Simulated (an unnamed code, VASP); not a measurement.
# Cross-check of BN between VASP and the unnamed code, part 2 of 2

Wanted: the spread between two codes on one cell, functional and k mesh. The cell is taken from a series of runs on this material, whose earlier steps may have relaxed, scaled, displaced or heated it; both programs get it as it stands.

VASP 6.6.1 and the unnamed code.

So far: Set-up; the unnamed code: zone-centre phonons, PBE with D3(BJ).

## (3) VASP: zone-centre phonons, PBE with D3(BJ)

Level of this step: PBE with D3(BJ); plane waves and PAW (B, N) (VASP).

The same cell, functional and mesh now go to VASP, with its own data sets.

Lines of VASP's logs that name or quote its potential files are left out.

Input file INCAR:

```
SYSTEM = BN
PREC = Accurate
ENCUT = 600
EDIFF = 1E-08
NELM = 120
ISMEAR = 0
SIGMA = 0.01
LREAL = .FALSE.
ALGO = Normal
GGA = PE
IVDW = 12
NBANDS = 10
LORBIT = 11
LWAVE = .FALSE.
LCHARG = .FALSE.
ISIF = 2
IBRION = 6
NFREE = 2
POTIM = 0.015
NSW = 1
LASPH = .TRUE.
GGA_COMPAT = .FALSE.
EFERMI = MIDGAP
KPAR = 2
```

Input file POSCAR:

```
BN
1.0
    0.0000000000      1.8032643345      1.8032643345
    1.8032643345      0.0000000000      1.8032643345
    1.8032643345      1.8032643345      0.0000000000
B N
1 1
Direct
    0.0000000000      0.0000000000      0.0000000000
    0.7500000000      0.7500000000      0.7500000000
```

Input file KPOINTS:

```
Automatic mesh
0
Gamma
12 12 12
0 0 0
```

Potentials, in the order of the species: B and N (PBE family, release 64).

Run with:

```
$ mpirun -np 2 vasp_std
```

Numbers of over 12 decimals in the logs are rounded to 6 here.

What it wrote:

```text
[banner, memory and clock lines left out]
running    2 mpi-ranks, on    1 nodes
 distrk:  each k-point on    1 cores,    2 groups
 distr:  one band on    1 cores,    1 groups

 POSCAR found type information on POSCAR B N
 POSCAR found :  2 types and       2 ions
 LDA part: xc-table for (Slater+PW92), standard interpolation
 POSCAR, INCAR and KPOINTS ok, starting setup
 FFT: planning ... GRIDC
 FFT: planning ... GRID_SOFT
 FFT: planning ... GRID
 WAVECAR not read
 entering main loop
       N       E                     dE             d eps       ncg     rms          rms(c)
DAV:   1     0.146316857339E+02    0.14632E+02   -0.54279E+03  1496   0.883E+02
DAV:   2    -0.178366136582E+02   -0.32468E+02   -0.31692E+02  1734   0.199E+02
DAV:   3    -0.184268685691E+02   -0.59025E+00   -0.58937E+00  1694   0.232E+01
DAV:   4    -0.184276875306E+02   -0.81896E-03   -0.81894E-03  1588   0.928E-01
DAV:   5    -0.184276883449E+02   -0.81426E-06   -0.81427E-06  1684   0.302E-02    0.672E+00
DAV:   6    -0.175399559769E+02    0.88773E+00   -0.30325E+00  1798   0.115E+01    0.328E+00
DAV:   7    -0.174651825780E+02    0.74773E-01   -0.99509E-02  1570   0.282E+00    0.191E+00
DAV:   8    -0.174506012767E+02    0.14581E-01   -0.38042E-02  1626   0.154E+00    0.200E-01
DAV:   9    -0.174508224471E+02   -0.22117E-03   -0.79669E-04  1548   0.270E-01    0.787E-02
DAV:  10    -0.174508993618E+02   -0.76915E-04   -0.11258E-04  1590   0.102E-01    0.152E-02
DAV:  11    -0.174509042823E+02   -0.49205E-05   -0.84004E-06  1688   0.256E-02    0.930E-03
DAV:  12    -0.174509043183E+02   -0.36033E-07   -0.15649E-06  1658   0.965E-03    0.637E-04
DAV:  13    -0.174509043181E+02    0.22408E-09   -0.26101E-08  1590   0.169E-03
   1 F= -.17872228E+02 E0= -.17872228E+02  d E =0.000000E+00
[...]
2 F= -.17869452E+02 E0= -.17869452E+02  d E =0.000000E+00
[...]
3 F= -.17869452E+02 E0= -.17869452E+02  d E =0.000000E+00
[...]
4 F= -.17869453E+02 E0= -.17869453E+02  d E =0.000000E+00
 Finite differences progress:
  Degree of freedom:   2/  2
  Displacement:        1/  2
  Total:               3/  4
 bond charge predicted
       N       E                     dE             d eps       ncg     rms          rms(c)
DAV:   1    -0.174496855731E+02   -0.15564E-02   -0.23350E+00  5634   0.114E+01    0.338E-01
DAV:   2    -0.174487796105E+02    0.90596E-03   -0.11577E-02  6438   0.115E+00    0.184E-01
DAV:   3    -0.174481266347E+02    0.65298E-03   -0.22814E-03  6100   0.398E-01    0.360E-02
DAV:   4    -0.174481308622E+02   -0.42275E-05   -0.11521E-04  6382   0.111E-01    0.245E-02
DAV:   5    -0.174481291269E+02    0.17353E-05   -0.51719E-06  6168   0.215E-02    0.182E-03
DAV:   6    -0.174481291196E+02    0.72995E-08   -0.33723E-07  6384   0.543E-03    0.160E-03
DAV:   7    -0.174481291250E+02   -0.53251E-08   -0.20619E-08  5750   0.137E-03
   5 F= -.17869453E+02 E0= -.17869453E+02  d E =0.000000E+00
 Finite differences progress:
  Degree of freedom:   2/  2
  Displacement:        2/  2
  Total:               4/  4
```

From OUTCAR (step 3):

```text
ion  position               nearest neighbor table
   1  0.000  0.000  0.000-   2 1.56   2 1.56   2 1.56   2 1.56
   2  0.750  0.750  0.750-   1 1.56   1 1.56   1 1.56   1 1.56

  LATTYP: Found a face centered cubic cell.
 ALAT       =     3.6065286690

 Subroutine GETGRP returns: Found 24 space group operations
 (whereof 24 operations were pure point group operations)

The static configuration has the point symmetry T_d .

 Found     72 irreducible k-points:

   k-points           NKPTS =     72   k-points in BZ     NKDIM =     72   number of bands    NBANDS=     10

   dimension x,y,z NGX =    20 NGY =   20 NGZ =   20
   dimension x,y,z NGXF=    40 NGYF=   40 NGZF=   40

   ENCUT  =  600.0 eV  44.10 Ry    6.64 a.u.   5.09  5.09  5.09*2*pi/ulx,y,z

   NELECT =       8.0000    total number of electrons

 k-points in reciprocal lattice and weights: Automatic mesh
   0.00000000  0.00000000  0.00000000       0.001
   0.08333333  0.00000000  0.00000000       0.005
   0.16666667  0.00000000  0.00000000       0.005
   0.25000000  0.00000000  0.00000000       0.005
   0.33333333  0.00000000  0.00000000       0.005
   0.41666667  0.00000000  0.00000000       0.005
   0.50000000  0.00000000  0.00000000       0.002
   0.08333333  0.08333333  0.00000000       0.003
   0.16666667  0.08333333  0.00000000       0.014
[...]
-0.33333333  0.50000000  0.16666667       0.007
  -0.25000000  0.50000000  0.25000000       0.003

 Edisp (eV)   -0.42132

 average (electrostatic) potential at core
       1 -24.3761       2 -60.3074

 E-fermi :   9.7884

 k-point     1 :       0.0000    0.0000    0.0000
  band No.  band energies     occupation
      1     -12.8216      2.00000
      2       7.3512      2.00000
      3       7.4917      2.00000
      4       7.6233      2.00000
      5      16.2360      0.00000
      6      16.3390      0.00000
      7      16.4578      0.00000
      8      17.9553      0.00000
      9      32.3723      0.00000
    ...

 k-point     2 :       0.0833    0.0000    0.0000
  band No.  band energies     occupation
      1     -12.6515      2.00000
      2       6.6427      2.00000
      3       7.1730      2.00000
      4       7.3622      2.00000
      5      16.4773      0.00000
      6      16.6130      0.00000
      7      16.7339      0.00000
      8      18.4920      0.00000
      9      32.1501      0.00000
    ...

 k-point     3 :       0.1667    0.0000    0.0000
  band No.  band energies     occupation
      1     -12.1474      2.00000
      2       4.5151      2.00000
      3       6.7381      2.00000
      4       6.9232      2.00000
      5      16.8635      0.00000
      6      17.1952      0.00000
      7      17.3786      0.00000
      8      19.7930      0.00000
      9      31.5874      0.00000
    ...

 Edisp (eV)   -0.42132

  Total       0.00305     0.00553     0.00553     0.00000    -0.03294     0.00000
  in kB       0.41635     0.75536     0.75536     0.00000    -4.50059     0.00000
  external pressure =        0.64 kB  Pullay stress =        0.00 kB

  energy-cutoff  :      600.00
  volume of cell :       11.73
      direct lattice vectors                 reciprocal lattice vectors
     0.000000000  1.803264334  1.803264334    -0.277274934  0.277274934  0.277274934
     1.803264334  0.000000000  1.803264334     0.277274934 -0.277274934  0.277274934
     1.803264334  1.803264334  0.000000000     0.277274934  0.277274934 -0.277274934

 POSITION                                       TOTAL-FORCE (eV/Angst)
 -----------------------------------------------------------------------------------
      0.00000      0.00000      0.00000        -0.369992     -0.000000     -0.000000
      2.68990      2.70490      2.70490         0.369992      0.000000      0.000000
 -----------------------------------------------------------------------------------
    total drift:                               -0.000076     -0.000001     -0.000001

  FREE ENERGIE OF THE ION-ELECTRON SYSTEM (eV)
  ---------------------------------------------------
  free  energy   TOTEN  =       -17.8694527377 eV

  energy  without entropy=      -17.8694527377  energy(sigma->0) =      -17.86945274

 Eigenvectors and eigenvalues of the dynamical matrix
 ----------------------------------------------------

   1 f  =   31.436012 THz   197.518290 2PiTHz 1048.592498 cm-1   130.008842 meV
             X         Y         Z           dx          dy          dz
      0.000000  0.000000  0.000000    -0.751207    0.000000    0.000000
      2.704897  2.704897  2.704897     0.660066    0.000000    0.000000

   2 f  =   31.436012 THz   197.518290 2PiTHz 1048.592498 cm-1   130.008842 meV
             X         Y         Z           dx          dy          dz
      0.000000  0.000000  0.000000     0.000000    0.751207    0.000000
      2.704897  2.704897  2.704897     0.000000   -0.660066    0.000000

   3 f  =   31.436012 THz   197.518290 2PiTHz 1048.592498 cm-1   130.008842 meV
             X         Y         Z           dx          dy          dz
      0.000000  0.000000  0.000000     0.000000    0.000000    0.751207
      2.704897  2.704897  2.704897     0.000000    0.000000   -0.660066

   4 f/i=    0.000920 THz     0.005778 2PiTHz    0.030676 cm-1     0.003803 meV
             X         Y         Z           dx          dy          dz
      0.000000  0.000000  0.000000     0.000000    0.000000   -0.660066
      2.704897  2.704897  2.704897     0.000000    0.000000   -0.751207

   5 f/i=    0.000920 THz     0.005778 2PiTHz    0.030676 cm-1     0.003803 meV
             X         Y         Z           dx          dy          dz
      0.000000  0.000000  0.000000    -0.660066    0.000000    0.000000
      2.704897  2.704897  2.704897    -0.751207    0.000000    0.000000

   6 f/i=    0.000920 THz     0.005778 2PiTHz    0.030676 cm-1     0.003803 meV
             X         Y         Z           dx          dy          dz
      0.000000  0.000000  0.000000     0.000000   -0.660066    0.000000
      2.704897  2.704897  2.704897     0.000000   -0.751207    0.000000

 ELASTIC MODULI CONTR FROM IONIC RELAXATION (kBar)
 Direction    XX          YY          ZZ          XY          YZ          ZX
 --------------------------------------------------------------------------------
 XX           0.0000      0.0000      0.0000      0.0000      0.0000      0.0000
 YY           0.0000      0.0000      0.0000      0.0000      0.0000      0.0000
 ZZ           0.0000      0.0000      0.0000      0.0000      0.0000      0.0000
 XY           0.0000      0.0000      0.0000    -26.7454     -0.0000     -0.0000
 YZ           0.0000      0.0000      0.0000     -0.0000    -26.7454     -0.0000
 ZX           0.0000      0.0000      0.0000     -0.0000     -0.0000    -26.7454
 --------------------------------------------------------------------------------

 total charge
# of ion       s       p       d       tot
------------------------------------------
    1        0.679   1.371   0.000   2.051
    2        1.212   2.760   0.000   3.971
--------------------------------------------------
tot          1.891   4.131   0.000   6.022

[... 3 further parts left out ...]
```

Levels, forces or a CONTCAR printed for this step are those of its last displaced cell, not of the structure at rest.

## (4) Side by side

Known differences besides the potentials themselves: fixed occupations in the unnamed code, narrow Gaussian smearing in VASP; VASP's run holds the zone centre alone; the cutoff is 420 eV in the unnamed code and 600 eV in VASP; the unnamed code takes the dispersion share of the force constants at frozen C6 weights, VASP differentiates the full forces; VASP uses finite displacements, the unnamed code perturbation theory. Total energies have different zeros and are not compared.

Compared:

```csv
quantity,unnamed code,VASP,difference
optical mode 1 to 3 (cm⁻¹),1045.9,1048.6,-0.25 %
```

Modes are paired by rising frequency, not by their patterns, so a pair may set unlike modes beside each other; they are those without the splitting of longitudinal modes.

## (5) What came out

| Item | Value |
| --- | --- |
| r.m.s. difference of the optical zone-centre modes, each program's sorted by frequency (zone-centre phonons, PBE with D3(BJ)) | 2.7 cm⁻¹ |

In words: The r.m.s. difference of the optical zone-centre modes, each program's sorted by frequency is 2.7 cm⁻¹ (zone-centre phonons, PBE with D3(BJ)). How closely two codes agree says nothing of how well the functional describes the real material.

[Lines on the potential files, build, host, timing and source positions are cut from VASP's logs without a mark.]

[Logs are printed without paths, hosts, clocks, repeated set-up lines and the standing remarks that a program may print on its own settings, such as how far it seeks lower states.]

[Hosts, paths, dates, database ids (printed as entryN), source tags and the programs' standing remarks are cut or masked in the printed files.]

[VASP runs that did not converge can be left out without a line of their own.]
